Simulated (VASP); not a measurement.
# K2Pt (Immm) in VASP: notebook

K2Pt is run at these levels: PBEsol; tasks: single point.

Program: VASP 6.6.1. These are calculated values, not measurements. Logs are shortened: lines on timing, memory, paths and dates and some standing lists are left out, and cuts for length are marked.

### 1 The cell of the first run

It takes space group Immm (No. 71, orthorhombic). Conventional cell: a = 5.248 Å, b = 5.448 Å, c = 7.563 Å, α = 90.00°, β = 90.00°, γ = 90.00°. K (site symmetry mm2) has 4 Pt at 3.23 to 3.32 Å and 6 K at 3.78 Å within 4.3 Å. Within 4.3 Å of Pt (site symmetry mmm) lie 8 K at 3.23 to 3.32 Å.

### 2 Single point, PBEsol (strain +0.0375 x Voigt [0, 0, 0, 0, 1, 0])

Contents of INCAR:

```
SYSTEM = K2Pt
PREC = Accurate
ENCUT = 520
EDIFF = 1E-7
ISMEAR = 0
SIGMA = 0.05
LREAL = .False.
LASPH = .True.
NELM = 60
ALGO = Normal
ISIF = 2
LWAVE = .False.
LCHARG = .True.
GGA = PS
LELF = .True.
LVHAR = .True.
NBANDS = 21
```

Contents of KPOINTS:

```
Automatic mesh
0
Gamma
  6 6 6
  0 0 0
```

Contents of POSCAR:

```
K2Pt
1.0
    0.0709024339      3.7814631400      3.7814631400
    3.8523655739      0.0000000000      3.8523655739
    3.7814631400      3.7814631400      0.0709024339
K Pt
2 1
Direct
    0.7500000000      0.7500000000      0.7500000000
    0.2500000000      0.2500000000      0.2500000000
    0.0000000000      0.0000000000      0.0000000000
```

Potentials or basis: VASP PAW PBE potentials, release 64 (K_sv, Pt).

Command:

```sh
$ cat potpaw_PBE.64/K_sv/POTCAR potpaw_PBE.64/Pt/POTCAR > POTCAR
$ mpirun -np 1 vasp_std > vasp.out
```

OUTCAR:

```text
SYSTEM = K2Pt
   PREC = Accurate
   ENCUT = 520
   EDIFF = 1E-7
   ISMEAR = 0
   LREAL = .False.
   LASPH = .True.
   NELM = 60
   ISIF = 2
   GGA = PS

 ion  position               nearest neighbor table
   1  0.750  0.750  0.750-   3 3.23   3 3.23   3 3.32   3 3.32   2 3.78   2 3.78   2 3.78   2 3.78
                             2 3.78   2 3.78
   2  0.250  0.250  0.250-   3 3.23   3 3.23   3 3.32   3 3.32   1 3.78   1 3.78   1 3.78   1 3.78
                             1 3.78   1 3.78
   3  0.000  0.000  0.000-   1 3.23   1 3.23   2 3.23   2 3.23   2 3.32   1 3.32   2 3.32   1 3.32

  LATTYP: Found a body centered orthorhombic cell.
 ALAT       =     5.2475252746
 B/A-ratio  =     1.0382165605
 C/A-ratio  =     1.4412367515

  Lattice vectors:

 A1 = (   0.0709024339,  -3.7814631400,   3.7814631400)
 A2 = (  -0.0709024339,  -3.7814631400,  -3.7814631400)
 A3 = (   3.7814631400,   3.7814631400,   0.0709024339)

Analysis of symmetry for initial positions (statically):
=====================================================================
 Subroutine PRICEL returns:
 Original cell was already a primitive cell.

 Routine SETGRP: Setting up the symmetry group for a
 body centered orthorhombic supercell.

 Subroutine GETGRP returns: Found  8 space group operations
 (whereof  8 operations were pure point group operations)
 out of a pool of  8 trial point group operations.

The static configuration has the point symmetry D_2h.

Analysis of symmetry for dynamics (positions and initial velocities):
=====================================================================
 Subroutine PRICEL returns:
 Original cell was already a primitive cell.

 Routine SETGRP: Setting up the symmetry group for a
 body centered orthorhombic supercell.

 Subroutine GETGRP returns: Found  8 space group operations
 (whereof  8 operations were pure point group operations)
 out of a pool of  8 trial point group operations.

The dynamic configuration has the point symmetry D_2h.

 Subroutine INISYM returns: Found  8 space group operations
 (whereof  8 operations are pure point group operations),
 and found     1 'primitive' translations

----------------------------------------------------------------------------------------

                                     Primitive cell

  volume of cell :     108.1078

  direct lattice vectors                    reciprocal lattice vectors
     0.070902434  3.781463140  3.781463140    -0.134750524  0.132223952  0.134750524
     3.852365574  0.000000000  3.852365574     0.129790382 -0.132223952  0.129790382
     3.781463140  3.781463140  0.070902434     0.134750524  0.132223952 -0.134750524

  length of vectors
     5.348266459  5.448067642  5.348266459     0.231945211  0.226217285  0.231945211

  position of ions in fractional coordinates (direct lattice)
     0.750000000  0.750000000  0.750000000
     0.250000000  0.250000000  0.250000000
     0.000000000  0.000000000  0.000000000

  ion indices of the primitive-cell ions
   primitive index   ion index
                 1           1
                 2           2
                 3           3

----------------------------------------------------------------------------------------

 KPOINTS: Automatic mesh

Automatic generation of k-mesh.
 Grid dimensions read from file:
 generate k-points for:    6    6    6

 Generating k-lattice:

  Cartesian coordinates                     Fractional coordinates (reciprocal lattice)
    -0.022458421  0.022037325  0.022458421     0.166666667  0.000000000 -0.000000000
     0.021631730 -0.022037325  0.021631730     0.000000000  0.166666667  0.000000000
     0.022458421  0.022037325 -0.022458421     0.000000000  0.000000000  0.166666667

  Length of vectors
     0.038657535  0.037702881  0.038657535

  Shift w.r.t. Gamma in fractional coordinates (k-lattice)
     0.000000000  0.000000000  0.000000000

 Subroutine IBZKPT returns following result:
 ===========================================

 Found     46 irreducible k-points:

 Following reciprocal coordinates:
            Coordinates               Weight
  0.000000  0.000000  0.000000      1.000000
  0.166667  0.000000 -0.000000      4.000000
  0.333333  0.000000  0.000000      4.000000
  0.500000  0.000000 -0.000000      2.000000
  0.000000  0.166667  0.000000      4.000000
  0.166667  0.166667  0.000000      4.000000
[... 16 lines left out ...]
  0.500000  0.000000  0.166667      4.000000
 -0.333333  0.000000  0.166667      4.000000
 [... further k-points ...]
   k-points           NKPTS =     46   k-points in BZ     NKDIM =     46   number of bands    NBANDS=     21
   number of dos      NEDOS =    301   number of ions     NIONS =      3
   total plane-waves  NPLWV =  67200
   dimension x,y,z NGX =    40 NGY =   42 NGZ =   40
   dimension x,y,z NGXF=    80 NGYF=   84 NGZF=   80
   ions per type =               2   1
   NGX,Y,Z   is equivalent  to a cutoff of  12.43, 12.82, 12.43 a.u.
   NGXF,Y,Z  is equivalent  to a cutoff of  24.87, 25.63, 24.87 a.u.
 SYSTEM =  K2Pt
   PREC   = accura    normal or accurate (medium, high low for compatibility)
   ISTART =      0    job   : 0-new  1-cont  2-samecut
   ICHARG =      2    charge: 1-file 2-atom 10-const
   ISPIN  =      1    spin polarized calculation?
   LNONCOLLINEAR =      F non collinear calculations
   LSORBIT =      F    spin-orbit coupling
   LASPH  =      T    aspherical Exc in radial PAW
   ENCUT  =  520.0 eV  38.22 Ry    6.18 a.u.   9.94 10.13  9.94*2*pi/ulx,y,z
   NELM   =     60;   NELMIN=  2; NELMDL= -5     # of ELM steps
   EDIFF  = 0.1E-06   stopping-criterion for ELM
   LREAL  =      F    real-space projection
   EDIFFG = 0.1E-05   stopping-criterion for IOM
   NSW    =      0    number of steps for IOM
   IBRION =     -1    ionic relax: 0-MD 1-quasi-New 2-CG
   NFREE  =      0    steps in history (QN), initial steepest desc. (CG)
   ISIF   =      2    stress and relaxation
   ISYM   =      2    0-nonsym 1-usesym 2-fastsym
   POTIM  = 0.5000    time-step for ionic-motion
   TEBEG  =    0.0;   TEEND  =   0.0 temperature during run
   PSTRESS=    0.0 pullay stress
   NELECT =      28.0000    total number of electrons
   NUPDOWN=      -1.0000    fix difference up-down
   EMIN   =  10.00;   EMAX   =-10.00  energy-range for DOS
   EFERMI =   0.00;   METHOD = LEGACY
   ISMEAR =     0;   SIGMA  =   0.05  broadening in eV -4-tet -1-fermi 0-gaus
   EFERMI_NEDOS =   21; number of points for ismear=-14 and -15
   IALGO  =     38    algorithm
   IMIX   =      4    mixing-type and parameters
     AMIX     =   0.40;   BMIX     =  1.00
     AMIX_MAG =   1.60;   BMIX_MAG =  1.00
  volume/ion in A,a.u.               =      36.04       243.18
  Fermi-wavevector in a.u.,A,eV,Ry     =   1.043539  1.972002 14.816376  1.088973
  Thomas-Fermi vector in A             =   2.178252
   LORBIT       =      0    0 simple, 1 ext, 2 COOP (PROOUT), +10 PAW based schemes
   GGA     = PS    functional components
   LHFCALC =     F    Hartree Fock is set to
   AEXX    =    0.0000 exact exchange contribution
   IVDW    =     0    specifies the selected vdW correction
   LEPSILON=     F    determine dielectric tensor
   LRPA    =     F    only Hartree local field effects (RPA)
 non-spin polarized calculation
 Gauss-broadening in eV      SIGMA  =   0.05
  energy-cutoff  :      520.00
  volume of cell :      108.11
 maximum number of plane-waves:      2934
   NGX = 19   NGY = 21   NGZ = 19

 number of electron      28.0000002 magnetization

 Free energy of the ion-electron system (eV)
  ---------------------------------------------------
  ext. energy  EPLUGINS =         0.00000000
  ---------------------------------------------------
  free energy    TOTEN  =        -8.76721301 eV

  energy without entropy =       -8.76721301  energy(sigma->0) =       -8.76721301

 E-fermi :   0.5283     XC(G=0):  -7.7575

 val. band max:        0.2675172885   @ k =   0.5000   0.0000   0.5000
 cond. band min:       1.5503062814   @ k =   0.0000   0.5000   0.0000
 fundamental gap:      1.2827889930
 Fermi energy:         0.5282883007

 k-point     1 :       0.0000    0.0000    0.0000
  band No.  band energies     occupation
      1     -29.3195      2.00000
      2     -29.2522      2.00000
      3     -12.9985      2.00000
      4     -12.9921      2.00000
      5     -12.9847      2.00000
      6     -12.7709      2.00000
[... 13 lines left out ...]
     20       6.1682      0.00000
     21       9.1710      0.00000

 k-point     2 :       0.1667    0.0000   -0.0000
  band No.  band energies     occupation
      1     -29.3147      2.00000
      2     -29.2565      2.00000
      3     -12.9838      2.00000
      4     -12.9783      2.00000
      5     -12.9729      2.00000
      6     -12.7952      2.00000
[... 13 lines left out ...]
     20       6.7817      0.00000
     21       8.2629      0.00000

 k-point     3 :       0.3333    0.0000    0.0000
  band No.  band energies     occupation
      1     -29.3020      2.00000
      2     -29.2685      2.00000
      3     -12.9458      2.00000
      4     -12.9430      2.00000
      5     -12.9378      2.00000
      6     -12.8506      2.00000
[... 13 lines left out ...]
     20       6.8103      0.00000
     21       7.2632      0.00000

 k-point     4 :       0.5000    0.0000   -0.0000
  band No.  band energies     occupation
      1     -29.2853      2.00000
      2     -29.2848      2.00000
      3     -12.9135      2.00000
      4     -12.8955      2.00000
      5     -12.8875      2.00000
      6     -12.8863      2.00000
[... 13 lines left out ...]
     20       6.3510      0.00000
     21       6.9938      0.00000

 k-point     5 :       0.0000    0.1667    0.0000
  band No.  band energies     occupation
      1     -29.3148      2.00000
      2     -29.2566      2.00000
      3     -12.9850      2.00000
      4     -12.9787      2.00000
      5     -12.9714      2.00000
      6     -12.7894      2.00000
[... 13 lines left out ...]
     20       6.7596      0.00000
     21       8.2073      0.00000

 k-point     6 :       0.1667    0.1667    0.0000
  band No.  band energies     occupation
      1     -29.3136      2.00000
      2     -29.2576      2.00000
      3     -13.0006      2.00000
      4     -13.0006      2.00000
      5     -12.9232      2.00000
      6     -12.8513      2.00000
[... 13 lines left out ...]
     20       7.1832      0.00000
     21       7.9503      0.00000

 k-point     7 :       0.3333    0.1667    0.0000
  band No.  band energies     occupation
      1     -29.3045      2.00000
      2     -29.2660      2.00000
      3     -12.9952      2.00000
      4     -12.9927      2.00000
      5     -12.9288      2.00000
      6     -12.8591      2.00000
[... 13 lines left out ...]
     20       7.2816      0.00000
     21       7.6020      0.00000
[... 291 lines left out ...]
      1     -29.2957      2.00000
      2     -29.2739      2.00000
      3     -13.0920      2.00000
      4     -13.0262      2.00000
      5     -13.0260      2.00000
      6     -12.7438      2.00000
[... 13 lines left out ...]
     20       6.1135      0.00000
     21       7.3834      0.00000

 k-point    21 :       0.1667    0.0000    0.1667
  band No.  band energies     occupation
      1     -29.3136      2.00000
      2     -29.2576      2.00000
      3     -13.0076      2.00000
      4     -12.9929      2.00000
      5     -12.9238      2.00000
      6     -12.8510      2.00000
[... 13 lines left out ...]
     20       7.1740      0.00000
     21       7.9943      0.00000

 k-point    22 :       0.3333    0.0000    0.1667
  band No.  band energies     occupation
      1     -29.3046      2.00000
      2     -29.2660      2.00000
      3     -12.9992      2.00000
      4     -12.9894      2.00000
      5     -12.9274      2.00000
      6     -12.8587      2.00000
[... 13 lines left out ...]
     20       7.2468      0.00000
     21       7.5655      0.00000

 k-point    23 :       0.5000    0.0000    0.1667
  band No.  band energies     occupation
      1     -29.2905      2.00000
      2     -29.2794      2.00000
      3     -12.9886      2.00000
      4     -12.9643      2.00000
      5     -12.9599      2.00000
      6     -12.8224      2.00000
[... 13 lines left out ...]
     20       7.1686      0.00000
     21       7.2055      0.00000

 k-point    24 :      -0.3333    0.0000    0.1667
  band No.  band energies     occupation
      1     -29.2946      2.00000
      2     -29.2754      2.00000
      3     -13.0144      2.00000
      4     -12.9206      2.00000
      5     -12.8990      2.00000
      6     -12.8758      2.00000
[... 13 lines left out ...]
     20       7.0826      0.00000
     21       7.1948      0.00000

 [... further k-points ...]

------------------------ aborting loop because EDIFF is reached ----------------------------------------

  FORCE on cell =-STRESS in cart. coord.  units (eV):
  Direction    XX          YY          ZZ          XY          YZ          ZX
  --------------------------------------------------------------------------------------
  -------------------------------------------------------------------------------------
  Total       -0.3262451     -0.3232287     -0.3262451      0.0000000      0.0000000     -0.2024288
  in kB       -4.8350136     -4.7903093     -4.8350136      0.0000000      0.0000000     -3.0000330
  external PRESSURE =      -4.8201122 kB  Pullay stress =       0.0000000 kB

 VOLUME and BASIS-vectors are now :
 -----------------------------------------------------------------------------
  energy-cutoff  :      520.00
  volume of cell :      108.11
      direct lattice vectors                 reciprocal lattice vectors
     0.070902434  3.781463140  3.781463140    -0.134750524  0.132223952  0.134750524
     3.852365574  0.000000000  3.852365574     0.129790382 -0.132223952  0.129790382
     3.781463140  3.781463140  0.070902434     0.134750524  0.132223952 -0.134750524

 POSITION                                       TOTAL-FORCE (eV/Angst)
 -----------------------------------------------------------------------------------
      5.77855      5.67219      5.77855         0.000000      0.038323      0.000000
      1.92618      1.89073      1.92618        -0.000000     -0.038323     -0.000000
      0.00000      0.00000      0.00000        -0.000000      0.000000     -0.000000
 -----------------------------------------------------------------------------------
    total drift:                               -0.000000     -0.000000      0.000000

  FREE ENERGIE OF THE ION-ELECTRON SYSTEM (eV)
  ---------------------------------------------------
  free  energy   TOTEN  =        -8.7672130056 eV

  energy  without entropy=       -8.7672130056  energy(sigma->0) =       -8.76721301
```

It took 2.8 min on 1 thread of AMD EPYC 7R13, shared host; peak memory 0.27 GiB.

Results:

| Quantity | Value |
| --- | --- |
| Free energy | -8.7672 eV |
| Pressure | -0.5 GPa |
| Largest force | 0.038 eV/Å |
| Band gap on the k mesh | 1.28 eV, indirect (least direct gap 1.35 eV) |

Forces in eV/Å, atoms in the order of the input:
```
K    0.000  0.038  0.000
K    0.000 -0.038  0.000
Pt   0.000  0.000  0.000
```

Levels at points of the mesh, in eV from the valence-band top:
```csv
k point,band 12,band 13,band 14,band 15,band 16,band 17
"(0.00, 0.00, 0.00)",-0.07,-0.06,-0.06,3.39,3.50,3.62
"(0.50, 0.00, 0.00)",-0.13,-0.07,-0.07,1.39,4.04,4.17
"(0.00, 0.50, 0.00)",-0.14,-0.07,-0.07,1.28,4.12,4.26
"(0.50, 0.50, 0.00)",-0.06,-0.06,0.00,1.57,3.74,4.15
"(0.50, 0.00, 0.50)",-0.06,-0.05,0.00,1.57,3.74,3.97
```

Caveat: the cell differs from its parent crystal (strain +0.0375 x Voigt [0, 0, 0, 0, 1, 0]); the PAW data sets were made with another functional, which shifts forces and pressure a little; spin-orbit coupling is left out, which moves the levels of the heavy elements. A k mesh can miss the band edges.

### 3 Single point, PBEsol (strain +0.0125 x Voigt [0, 0, 0, 0, 1, 0])

Contents of INCAR:

```
SYSTEM = K2Pt
PREC = Accurate ; ENCUT = 520
EDIFF = 1E-6 ; ISMEAR = 0
SIGMA = 0.05 ; LREAL = .FALSE.
LASPH = .TRUE. ; NELM = 60
ALGO = Normal ; ISIF = 2
LWAVE = .FALSE. ; LCHARG = .FALSE.
GGA = PS ; NBANDS = 21
```

Contents of KPOINTS:

```
regular mesh
0
G
  6 6 6
  0 0 0
```

Contents of POSCAR:

```
K2Pt
1.0
    0.0236341446      3.7814631400      3.7814631400
    3.8050972846      0.0000000000      3.8050972846
    3.7814631400      3.7814631400      0.0236341446
K Pt
2 1
Direct
    0.7500000000      0.7500000000      0.7500000000
    0.2500000000      0.2500000000      0.2500000000
    0.0000000000      0.0000000000      0.0000000000
```

Potentials or basis: VASP PAW PBE potentials, release 64 (K_sv, Pt).

Command:

```sh
$ cat potpaw_PBE.64/K_sv/POTCAR potpaw_PBE.64/Pt/POTCAR > POTCAR
$ mpirun -np 1 vasp_std > vasp.out
```

OUTCAR:

```text
SYSTEM = K2Pt
   PREC = Accurate
   ENCUT = 520
   EDIFF = 1E-6
   ISMEAR = 0
   LREAL = .FALSE.
   LASPH = .TRUE.
   NELM = 60
   ISIF = 2
   GGA = PS

 ion  position               nearest neighbor table
   1  0.750  0.750  0.750-   3 3.26   3 3.26   3 3.29   3 3.29   2 3.78   2 3.78   2 3.78   2 3.78
                             2 3.78   2 3.78
   2  0.250  0.250  0.250-   3 3.26   3 3.26   3 3.29   3 3.29   1 3.78   1 3.78   1 3.78   1 3.78
                             1 3.78   1 3.78
   3  0.000  0.000  0.000-   1 3.26   1 3.26   2 3.26   2 3.26   2 3.29   1 3.29   2 3.29   1 3.29

  LATTYP: Found a body centered orthorhombic cell.
 ALAT       =     5.3143727304
[... 774 lines left out ...]
  --------------------------------------------------------------------------------------
  -------------------------------------------------------------------------------------
  Total       -0.3446519     -0.3442386     -0.3446519     -0.0000000      0.0000000     -0.0673676
  in kB       -5.1062099     -5.1000861     -5.1062099     -0.0000000      0.0000000     -0.9980881
  external PRESSURE =      -5.1041686 kB  Pullay stress =       0.0000000 kB

 VOLUME and BASIS-vectors are now :
 -----------------------------------------------------------------------------
  energy-cutoff  :      520.00
  volume of cell :      108.14
      direct lattice vectors                 reciprocal lattice vectors
     0.023634145  3.781463140  3.781463140    -0.133055549  0.132223952  0.133055549
     3.805097285  0.000000000  3.805097285     0.131402685 -0.132223952  0.131402685
     3.781463140  3.781463140  0.023634145     0.133055549  0.132223952 -0.133055549

 POSITION                                       TOTAL-FORCE (eV/Angst)
 -----------------------------------------------------------------------------------
      5.70765      5.67219      5.70765        -0.000000      0.012754     -0.000000
      1.90255      1.89073      1.90255         0.000000     -0.012754      0.000000
      0.00000      0.00000      0.00000         0.000000      0.000000     -0.000000
 -----------------------------------------------------------------------------------
    total drift:                               -0.000000     -0.000000      0.000000

  FREE ENERGIE OF THE ION-ELECTRON SYSTEM (eV)
  ---------------------------------------------------
  free  energy   TOTEN  =        -8.7704859919 eV

  energy  without entropy=       -8.7704859919  energy(sigma->0) =       -8.77048599
```

It took 2.6 min on 1 thread of AMD EPYC 7R13, shared host; peak memory 0.26 GiB.

What came out:

```
Free energy            : -8.7705 eV
Pressure               : -0.5 GPa
Largest force          : 0.013 eV/Å
Band gap on the k mesh : 1.32 eV, indirect (least direct gap 1.38 eV)
```

Forces on the atoms (eV/Å):
```
K    0.000  0.013  0.000
K    0.000 -0.013  0.000
Pt   0.000  0.000  0.000
```

Caveat: the cell differs from its parent crystal (strain +0.0125 x Voigt [0, 0, 0, 0, 1, 0]); the PAW data sets were made with another functional, which shifts forces and pressure a little; spin-orbit coupling is left out, which moves the levels of the heavy elements. A k mesh can miss the band edges.
